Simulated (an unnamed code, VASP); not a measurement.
**Cu2O in two plane-wave programs**

One calculation is typed for both programs; each brings its own data sets. How far apart do they land? The structure shown is the end of the unnamed-code relaxation below.

Program: the unnamed code. Level of theory: plane waves, with VASP 6.6.1 beside it; PBEsol. Results are calculated unless marked as measured.

### 1. The starting structure

The structure is tetragonal, space group P4_2/nnm (No. 134). The conventional cell has a = 4.281 Å, b = 4.281 Å, c = 4.096 Å, α = 90.00°, β = 90.00°, γ = 90.00°. Nearest to Cu lie 2 O at 1.83 Å. Nearest to O lie 4 Cu at 1.83 Å. Farther neighbours and most contacts between anions are not listed.

### 2. The unnamed code: relaxation, PBEsol

The unnamed code runs on its PAW soft_1 files.

This run makes the geometry at which the two programs are then compared.

input.yaml

```yaml
crystal:
  lattice:
    - [4.2538594475, 0.0, 0.0]
    - [0.0, 4.2538594475, 0.0]
    - [0.0, 0.0, 4.09552721]
  atoms:
    - { symbol: Cu, position: [0.25, 0.25, 0.25] }
    - { symbol: Cu, position: [0.25, 0.75, 0.75] }
    - { symbol: Cu, position: [0.75, 0.75, 0.25] }
    - { symbol: Cu, position: [0.75, 0.25, 0.75] }
    - { symbol: O, position: [0.0, 0.0, 0.0] }
    - { symbol: O, position: [0.5, 0.5, 0.5] }
kpoints:
  mp_grid: { grid: [7, 7, 7] }
scf:
  occupations: { method: fermi_dirac, width: 0.02 }
hamiltonian:
  xc: pbesol
  pseudopotentials: { kind: paw, paw: { folder: soft_1 }, xc_functional: pbe }
basis:
  ecutwfc: 600
output:
  forces: true
  stress: true
relax:
  f_tol: 0.005
  max_steps: 70
  cell: { stress_tol: 0.02, p_target: 0, fix: [c, alpha, beta, gamma] }
```

Launch:

```console
> dft run input.yaml --threads 4 --pin off --max-ram 10240MiB --backend cpu --events-out ev --progress --plain --runs-dir out
```

Numbers of over 12 decimals in the logs are rounded to 6 here.

What it wrote:

```text
Engine: dft, aarch64-unknown-linux-gnu
Pseudopotentials: kind: paw
Pseudopotential: Cu, paw, valence charge 19, recommended cutoff 420 eV (normal), soft_1/Cu.paw
Pseudopotential: O, paw, valence charge 6, recommended cutoff 420 eV (normal), soft_1/O.paw
Functional definition: PBEsol
  exchange = pbesol_x
  correlation = pbesol_c
Crystal: 6 atoms, lattice volume = 74.110 Å³
Basis set: ecut = 600 eV, 2465 PW (Γ), exchange–correlation on 72×72×72 points (8 copies of the dense FFT grid, shifted against one another)
Bands: 53, of which v1, the nominal top of the filled ones, is band 44 counted from 1 (43 counted from 0)
Symmetry: 16 space group operations
Space group: P42/nnm (ITA 134), of the structure as read, at distance tolerance 4.2e-5 Å
k-points: 40 of 343
Non-local potential: Cu, projectors of the file, l = 0: 3, l = 1: 2, l = 2: 3, l = 3: 1
Non-local potential: O, projectors of the file, l = 0: 2, l = 1: 2, l = 2: 1
PAW form: soft (Blöchl's): semilocal exchange-correlation on the pseudo side does not see the compensation charge
PAW frozen core: Cu, regenerated for the run's functional, and the local potential with it (the file was generated under x = pbe(κ = 0.804, μ = 0.219515), c = pbe(β = 0.066725))
PAW frozen core: O, regenerated for the run's functional, and the local potential with it (the file was generated under x = pbe(κ = 0.804, μ = 0.219515), c = pbe(β = 0.066725))
PAW one-centre angular grid: Cu, 590 points (default); XC on 64 Gauss nodes
PAW one-centre angular grid: O, 110 points (default); XC on 64 Gauss nodes
Initial density: superposition of atomic densities (chi_scale 0.1, normalization cell, long waves kept (reshape's long-wave potential 0.00 eV rms))
Initial wavefunctions: pseudopotential atomic-orbital guess
Functional: x = pbesol(κ = 0.804, μ = 0.123457), c = pbesol(β = 0.046)
SCF iter   1: F=—  HF=-27474.285939 eV  |F-HF|=—  |Δ(HF+E_count)|=         —  Δρ=8.75e-2  dr2=2.95e0  ethr=3.10e-3  ⟨swp⟩=5.1  Hψ=6845  notcnv=0
preconditioner: auto → Resta (q_TF=auto, 2.808 Å⁻¹)  ε∞=11.4  [insulator: Δε(μ)=0.140 eV  Ē_g=10.019 eV  σ=0.020 eV  W_gap=0.94  n_scr=26 (ndim 8)  ℏωp=32.3 eV  f_vac=0.000  D(μ)=0.02/eV (n_scr^D=0)  ε∞_Penn≈11.4]
SCF iter   2: F=—  HF=-27474.007330 eV  |F-HF|=—  |Δ(HF+E_count)|=   2.79e-1  Δρ=3.18e-2  dr2=4.10e-1  ethr=3.10e-3  ⟨swp⟩=2.0  Hψ=3338  notcnv=0  defer=125
SCF iter   3: F=—  HF=-27474.025996 eV  |F-HF|=—  |Δ(HF+E_count)|=   1.87e-2  Δρ=2.27e-2  dr2=2.32e-1  ethr=4.66e-4  ⟨swp⟩=2.2  Hψ=3250  notcnv=0  defer=125
SCF iter   4: F=—  HF=-27473.979030 eV  |F-HF|=—  |Δ(HF+E_count)|=   4.70e-2  Δρ=3.15e-3  dr2=4.11e-3  ethr=2.64e-4  ⟨swp⟩=2.8  Hψ=3415  notcnv=0  defer=128
SCF iter   5: F=—  HF=-27473.983033 eV  |F-HF|=—  |Δ(HF+E_count)|=   4.00e-3  Δρ=1.35e-3  dr2=1.45e-3  ethr=4.67e-6  ⟨swp⟩=2.1  Hψ=3655  notcnv=0  defer=128
SCF iter   6: F=—  HF=-27473.983424 eV  |F-HF|=—  |Δ(HF+E_count)|=   3.91e-4  Δρ=5.38e-4  dr2=1.68e-4  ethr=1.65e-6  ⟨swp⟩=2.2  Hψ=3410  notcnv=0  defer=128
SCF iter   7: F=—  HF=-27473.983476 eV  |F-HF|=—  |Δ(HF+E_count)|=   5.17e-5  Δρ=1.70e-4  dr2=1.63e-5  ethr=1.91e-7  ⟨swp⟩=2.0  Hψ=3018  notcnv=0  defer=128
SCF iter   8: F=—  HF=-27473.983470 eV  |F-HF|=—  |Δ(HF+E_count)|=   5.65e-6  Δρ=3.64e-5  dr2=5.82e-7  ethr=1.85e-8  ⟨swp⟩=2.1  Hψ=3724  notcnv=0  defer=128
SCF iter   9: F=-27473.983503 eV  HF=-27473.983503 eV  |F-HF|=5.70e-9  |Δ(HF+E_count)|=   3.23e-5  Δρ=5.78e-6  dr2=2.11e-8  ethr=1.14e-10  ⟨swp⟩=4.0  Hψ=7560  notcnv=0
SCF 1 converged in 9 iterations: F = -27473.983503 eV  dr2 = 2.11e-8
  greatest PAW one-centre occupation: 1.000 electrons in one spin orbital (limit 2), on the Cu atom at site 3 (counted from 0), in its partial waves of l = 0
relax step   1: F+E_penalty+E_count = -27473.98350251 eV  Δ(F+E_penalty+E_count) = +0.000e0 eV  max|allowed force component| = 3.469e-18 eV/Å  Δτ_max = 0.0000 Å  P = +2.029 GPa  Ω = 74.110 Å³  fix = [c, alpha, beta, gamma]  reactions: c +2.412 GPa  (9 SCF iters, dr2 threshold 1.00e-7 eV, accepted)
[...]
relax step   2: F+E_penalty+E_count = -27473.98717925 eV  Δ(F+E_penalty+E_count) = -3.677e-3 eV  max|allowed force component| = 2.419e-28 eV/Å  Δτ_max = 0.0000 Å  P = +1.245 GPa  Ω = 74.526 Å³  energy of the carried Pulay correction = -4.356e-5 eV  fix = [c, alpha, beta, gamma]  reactions: c +1.676 GPa  (6 SCF iters, dr2 threshold 6.00e-7 eV, accepted)
[...]
relax step   3: F+E_penalty+E_count = -27473.98887182 eV  Δ(F+E_penalty+E_count) = -1.693e-3 eV  max|allowed force component| = 6.939e-18 eV/Å  Δτ_max = 0.0000 Å  P = +0.271 GPa  Ω = 75.063 Å³  energy of the carried Pulay correction = -9.924e-5 eV  fix = [c, alpha, beta, gamma]  reactions: c +0.766 GPa  (6 SCF iters, dr2 threshold 6.00e-7 eV, accepted)
[...]
relax step   4: F+E_penalty+E_count = -27473.98887141 eV  Δ(F+E_penalty+E_count) = +4.148e-7 eV  max|allowed force component| = 1.331e-28 eV/Å  Δτ_max = 0.0000 Å  P = +0.248 GPa  Ω = 75.075 Å³  energy of the carried Pulay correction = -1.005e-4 eV  fix = [c, alpha, beta, gamma]  reactions: c +0.745 GPa  (7 SCF iters, dr2 threshold 1.38e-9 eV, accepted)
[...]
relax step   5: F+E_penalty+E_count = -27473.98896860 eV  Δ(F+E_penalty+E_count) = -9.719e-5 eV  max|allowed force component| = 3.469e-18 eV/Å  Δτ_max = 0.0000 Å  P = +0.247 GPa  Ω = 75.075 Å³  fix = [c, alpha, beta, gamma]  reactions: c +0.744 GPa  stress off target by 1.23e-3 GPa on what of the cell is left free  SCF on the basis re-selected at this cell (its energy is not comparable with the rows above)  (7 SCF iters)
basis re-selected at this cell: Δ(F+E_penalty+E_count) = -9.719e-5 eV, ΔP = -0.001 GPa vs the last step (what re-selecting the basis moved, of the pressure what is left beyond the Pulay correction that the steps carried, after the strain that the cell walked since its last selection, with what the two solves' SCF thresholds leave and, on support functions, any second-order correction that the steps lacked; it is no m [...]
SCF converged after 7 iterations
Free energy (F): -27473.988969 eV
Harris-Foulkes:  -27473.988969 eV  (|F-HF|=7.28e-12)
Internal energy: -27473.988969 eV  (E = F + TS)
E sigma→0 (E₀):  -27473.988969 eV
Entropy (-TS):   -0.000000 eV (-0.000 meV/atom)
Fermi energy:    11.381091 eV
--- Per-component energies (eV) ---
  E_band       = -1828.807970
  E_kinetic    = 1375.978442
  E_local      = -21347.678482  (includes V_loc(G=0)·N_el)
  E_nonlocal   = 3698.593867
  E_hartree    = 9022.120944
  E_xc         = -408.932365
  E_vxc        = -528.103796  (∫ρ·V_xc dr)
  E_paw        = -7443.335320  (= ΣΔE_a)
  E_vpaw       = -3071.841224  (= ΣTr[D̂ρ^β])
  E_aug_tail   = 0.001765  (compensation charges beyond the density's cutoff)
  E_ewald      = -12371.633206
  E_core_change = 0.895386  (= ΣΔE_core)
  E_smearing   = -0.000000  (= −TS)
  E_closure    = 0.000000  (closes the sum)
  Σ components = -27473.988969   (vs F -27473.988969, Δ=0.00e0)
--- Forces (eV/Å), atoms counted from 1 ---
  atom   1  Cu    -0.00000000    -0.00000000     0.00000000
  atom   2  Cu    -0.00000000    -0.00000000     0.00000000
  atom   3  Cu    -0.00000000    -0.00000000     0.00000000
  atom   4  Cu    -0.00000000    -0.00000000     0.00000000
  atom   5  O      0.00000000     0.00000000     0.00000000
  atom   6  O      0.00000000     0.00000000    -0.00000000
  max |Σ_I F_I| component: 6.28e-28 eV/Å
--- Stress (GPa, compression-positive) ---
       -0.001227       0.000000       0.000000
        0.000000      -0.001227       0.000000
        0.000000       0.000000       0.743762
  P = ⅓ Tr σ = 0.2471 GPa (2.471 kbar)
--- Relaxed structure (4 steps of the walk, 4 accepted, 1 SCFs on fresh bases) ---
  F+E_penalty+E_count = -27473.98896860 eV   max|allowed force component| = 3.469e-18 eV/Å   (the final SCF, on the basis selected at the relaxed cell)
  cell:  # Å, volume = 75.0751 Å³
    - [4.281471, 0, 0.0]
    - [0, 4.281471, 0.0]
    - [0.0, 0.0, 4.09552721]
  atoms:
    - { symbol: Cu, position: [0.25, 0.25, 0.25] }
    - { symbol: Cu, position: [0.25, 0.750000, 0.75] }
    - { symbol: Cu, position: [0.750000, 0.750000, 0.25] }
    - { symbol: Cu, position: [0.750000, 0.25, 0.75] }
    - { symbol: O, position: [0, 0, 0] }
    - { symbol: O, position: [0.5, 0.5, 0.5] }
```

Together with a second run for the bands (not shown), it took 50 s on 4 threads of Arm Neoverse N1, shared host.

Reading the cycles: dr2 is the Hartree energy of the density residual (eV), the measure of convergence; HF is the Harris–Foulkes estimate of the energy, which meets the free energy F at convergence.

### 3. VASP: single point, PBEsol, pair 1

The same cell, functional, mesh and smearing now go to VASP, with its own data sets.

Lines of VASP's logs that name or quote its potential files are left out.

INCAR

```
SYSTEM = Cu2O
PREC = Accurate
ENCUT = 600
EDIFF = 1E-06
NELM = 120
ISMEAR = -1
SIGMA = 0.02
LREAL = .FALSE.
ALGO = Normal
GGA = PS
NBANDS = 34
LASPH = .TRUE.
LORBIT = 11
LWAVE = .FALSE.
LCHARG = .FALSE.
ISIF = 2
GGA_COMPAT = .FALSE.
EFERMI = MIDGAP
KPAR = 2
```

POSCAR

```
Cu2O
1.0
    4.2814712973      0.0000000000      0.0000000000
    0.0000000000      4.2814712973      0.0000000000
    0.0000000000      0.0000000000      4.0955272100
Cu O
4 2
Direct
    0.2500000000      0.2500000000      0.2500000000
    0.2500000000      0.7500000000      0.7500000000
    0.7500000000      0.7500000000      0.2500000000
    0.7500000000      0.2500000000      0.7500000000
    0.0000000000      0.0000000000      0.0000000000
    0.5000000000      0.5000000000      0.5000000000
```

KPOINTS

```
Automatic mesh
0
Gamma
7 7 7
0 0 0
```

The projector-augmented-wave data sets are Cu and O (PBE family, release 64).

Launch:

```console
> mpirun -np 2 vasp_std
```

What it wrote:

```text
[banner, memory and clock lines left out]
running    2 mpi-ranks, on    1 nodes
 distrk:  each k-point on    1 cores,    2 groups
 distr:  one band on    1 cores,    1 groups

 POSCAR found type information on POSCAR CuO
 POSCAR found :  2 types and       6 ions
|                                                                             |
|               ----> ADVICE to this user running VASP <----                  |
|                                                                             |
|     You enforced a specific xc type in the INCAR file but a different       |
|     [... a line on the potential file left out ...]
|     I HOPE YOU KNOW WHAT YOU ARE DOING!                                     |
|                                                                             |

 LDA part: xc-table for (Slater+PW92), standard interpolation
 POSCAR, INCAR and KPOINTS ok, starting setup
 FFT: planning ... GRIDC
 FFT: planning ... GRID_SOFT
 FFT: planning ... GRID
 WAVECAR not read
 entering main loop
       N       E                     dE             d eps       ncg     rms          rms(c)
DAV:   1     0.555826312085E+03    0.55583E+03   -0.27921E+04  2720   0.292E+03
DAV:   2     0.632815298506E+02   -0.49254E+03   -0.47742E+03  2720   0.504E+02
DAV:   3    -0.294783549424E+02   -0.92760E+02   -0.89236E+02  3762   0.240E+02
DAV:   4    -0.362384694494E+02   -0.67601E+01   -0.66454E+01  4164   0.709E+01
DAV:   5    -0.363185668016E+02   -0.80097E-01   -0.79896E-01  3790   0.987E+00    0.194E+01
DAV:   6    -0.337543778298E+02    0.25642E+01   -0.69763E+01  3580   0.162E+02    0.132E+01
DAV:   7    -0.298990671962E+02    0.38553E+01   -0.16523E+01  3506   0.101E+02    0.326E+00
DAV:   8    -0.300036578927E+02   -0.10459E+00   -0.20955E+00  3708   0.963E+00    0.161E+00
DAV:   9    -0.299748447012E+02    0.28813E-01   -0.11815E-01  3968   0.467E+00    0.809E-01
DAV:  10    -0.299647358640E+02    0.10109E-01   -0.61081E-02  3868   0.459E+00    0.277E-01
DAV:  11    -0.299633769946E+02    0.13589E-02   -0.69521E-03  4256   0.111E+00    0.534E-02
DAV:  12    -0.299633628461E+02    0.14149E-04   -0.73959E-04  3398   0.279E-01    0.302E-02
DAV:  13    -0.299633614870E+02    0.13591E-05   -0.20332E-04  3702   0.215E-01    0.149E-02
DAV:  14    -0.299633581165E+02    0.33705E-05   -0.22118E-05  3596   0.103E-01    0.426E-03
DAV:  15    -0.299633578747E+02    0.24173E-06   -0.73055E-07  1576   0.172E-02
   1 F= -.29963358E+02 E0= -.29963358E+02  d E =-.137976E-07
```

OUTCAR, selected parts (step 3):

```text
ion  position               nearest neighbor table
   1  0.250  0.250  0.250-   5 1.83   6 1.83
   2  0.250  0.750  0.750-   5 1.83   6 1.83
   3  0.750  0.750  0.250-   5 1.83   6 1.83
   4  0.750  0.250  0.750-   5 1.83   6 1.83
   5  0.000  0.000  0.000-   1 1.83   2 1.83   3 1.83   4 1.83
   6  0.500  0.500  0.500-   1 1.83   2 1.83   3 1.83   4 1.83

  LATTYP: Found a simple tetragonal cell.
 ALAT       =     4.2814712973
 C/A-ratio  =     0.9565700493

 Subroutine GETGRP returns: Found 16 space group operations
 (whereof  8 operations were pure point group operations)

The static configuration has the point symmetry D_2d.
 The point group associated with its full space group is D_4h.

 Found     40 irreducible k-points:

   k-points           NKPTS =     40   k-points in BZ     NKDIM =     40   number of bands    NBANDS=     34

   dimension x,y,z NGX =    36 NGY =   36 NGZ =   36
   dimension x,y,z NGXF=    72 NGYF=   72 NGZF=   72

   ENCUT  =  600.0 eV  44.10 Ry    6.64 a.u.   8.55  8.55  8.18*2*pi/ulx,y,z

   NELECT =      56.0000    total number of electrons

 k-points in reciprocal lattice and weights: Automatic mesh
   0.00000000  0.00000000  0.00000000       0.003
   0.14285714  0.00000000  0.00000000       0.012
   0.28571429  0.00000000  0.00000000       0.012
   0.42857143  0.00000000  0.00000000       0.012
   0.14285714  0.14285714  0.00000000       0.012
   0.28571429  0.14285714  0.00000000       0.023
   0.42857143  0.14285714  0.00000000       0.023
   0.28571429  0.28571429  0.00000000       0.012
   0.42857143  0.28571429  0.00000000       0.023
[...]
0.42857143  0.28571429  0.42857143       0.047
   0.42857143  0.42857143  0.42857143       0.023

 average (electrostatic) potential at core
       1 -65.6822       2 -65.6822       3 -65.6822       4 -65.6822       5 -71.8159
       6 -71.8159

 E-fermi :   5.2605

 k-point     1 :       0.0000    0.0000    0.0000
  band No.  band energies     occupation
    ...
     24       3.2911      2.00000
     25       3.3318      2.00000
     26       4.9012      2.00000
     27       4.9012      2.00000
     28       5.0092      1.99999
     29       5.5077      0.00001
     30       5.8218      0.00000
     31       6.2407      0.00000
     32      12.8072      0.00000
     33      12.8072      0.00000
    ...

 k-point     2 :       0.1429    0.0000    0.0000
  band No.  band energies     occupation
    ...
     24       3.2744      2.00000
     25       3.3117      2.00000
     26       4.1195      2.00000
     27       4.8536      2.00000
     28       4.9498      2.00000
     29       5.6875      0.00000
     30       6.4126      0.00000
     31       6.8259      0.00000
     32      12.4349      0.00000
     33      12.7099      0.00000
    ...

 k-point     3 :       0.2857    0.0000    0.0000
  band No.  band energies     occupation
    ...
     24       3.2670      2.00000
     25       3.3586      2.00000
     26       3.3994      2.00000
     27       4.7199      2.00000
     28       4.7840      2.00000
     29       6.1898      0.00000
     30       7.2708      0.00000
     31       7.6114      0.00000
     32      11.4514      0.00000
     33      12.3056      0.00000
    ...

  Total        0.3930524      0.3930524      0.7052167      0.0000000      0.0000000      0.0000000
  in kB        8.3881290      8.3881290     15.0500273      0.0000000      0.0000000      0.0000000
  external PRESSURE =      10.6087618 kB  Pullay stress =       0.0000000 kB

  energy-cutoff  :      600.00
  volume of cell :       75.08
      direct lattice vectors                 reciprocal lattice vectors
     4.281471297  0.000000000  0.000000000     0.233564569  0.000000000  0.000000000
     0.000000000  4.281471297  0.000000000     0.000000000  0.233564569  0.000000000
     0.000000000  0.000000000  4.095527210     0.000000000  0.000000000  0.244168809

 POSITION                                       TOTAL-FORCE (eV/Angst)
 -----------------------------------------------------------------------------------
      1.07037      1.07037      1.02388         0.000000      0.000000      0.000000
      1.07037      3.21110      3.07165         0.000000      0.000000     -0.000000
      3.21110      3.21110      1.02388        -0.000000     -0.000000      0.000000
      3.21110      1.07037      3.07165        -0.000000      0.000000     -0.000000
      0.00000      0.00000      0.00000         0.000000     -0.000000     -0.000000
      2.14074      2.14074      2.04776         0.000000     -0.000000     -0.000000
 -----------------------------------------------------------------------------------
    total drift:                                0.000000      0.000000      0.000000

  FREE ENERGIE OF THE ION-ELECTRON SYSTEM (eV)
  ---------------------------------------------------
  free  energy   TOTEN  =       -29.9633578747 eV

  energy  without entropy=      -29.9633578609  energy(sigma->0) =      -29.96335787

 total charge
# of ion       s       p       d       tot
------------------------------------------
    1        0.439   0.351   9.225  10.014
    2        0.439   0.351   9.225  10.014
    3        0.439   0.351   9.225  10.014
    4        0.439   0.351   9.225  10.014
    5        1.535   3.484   0.000   5.020
    6        1.535   3.484   0.000   5.020
--------------------------------------------------
tot          4.824   8.371  36.898  50.093

[... 3 further parts left out ...]
```

This run has no spin polarisation, so a moment on Cu, if there is one, isn't seen.

### 4. Side by side

Known differences besides the potentials themselves: the data sets hold 88 valence electrons in the unnamed code (on its PAW soft_1 files) and 56 in VASP; the unnamed code makes its cores anew for this functional, VASP keeps those of its PBE data sets; the unnamed code's pressure holds a Pulay correction, VASP's none. Total energies have different zeros and are not compared.

Both answers:

```csv
quantity,unnamed code,VASP,difference
pressure (GPa),0.25,1.06,-0.81
gap on the k mesh (eV),0.489,0.498,-0.009
```

A gap on the mesh is an upper bound, since the band edges may lie between its points.

[end of part 1 of 2]

[Lines on the potential files, build, host, timing and source positions are cut from VASP's logs without a mark.]

[Logs are printed without paths, hosts, clocks, repeated set-up lines and the standing remarks that a program may print on its own settings, such as how far it seeks lower states.]

[Hosts, paths, dates, database ids (printed as entryN), source tags and the programs' standing remarks are cut or masked in the printed files.]

[VASP runs that did not converge can be left out without a line of their own.]
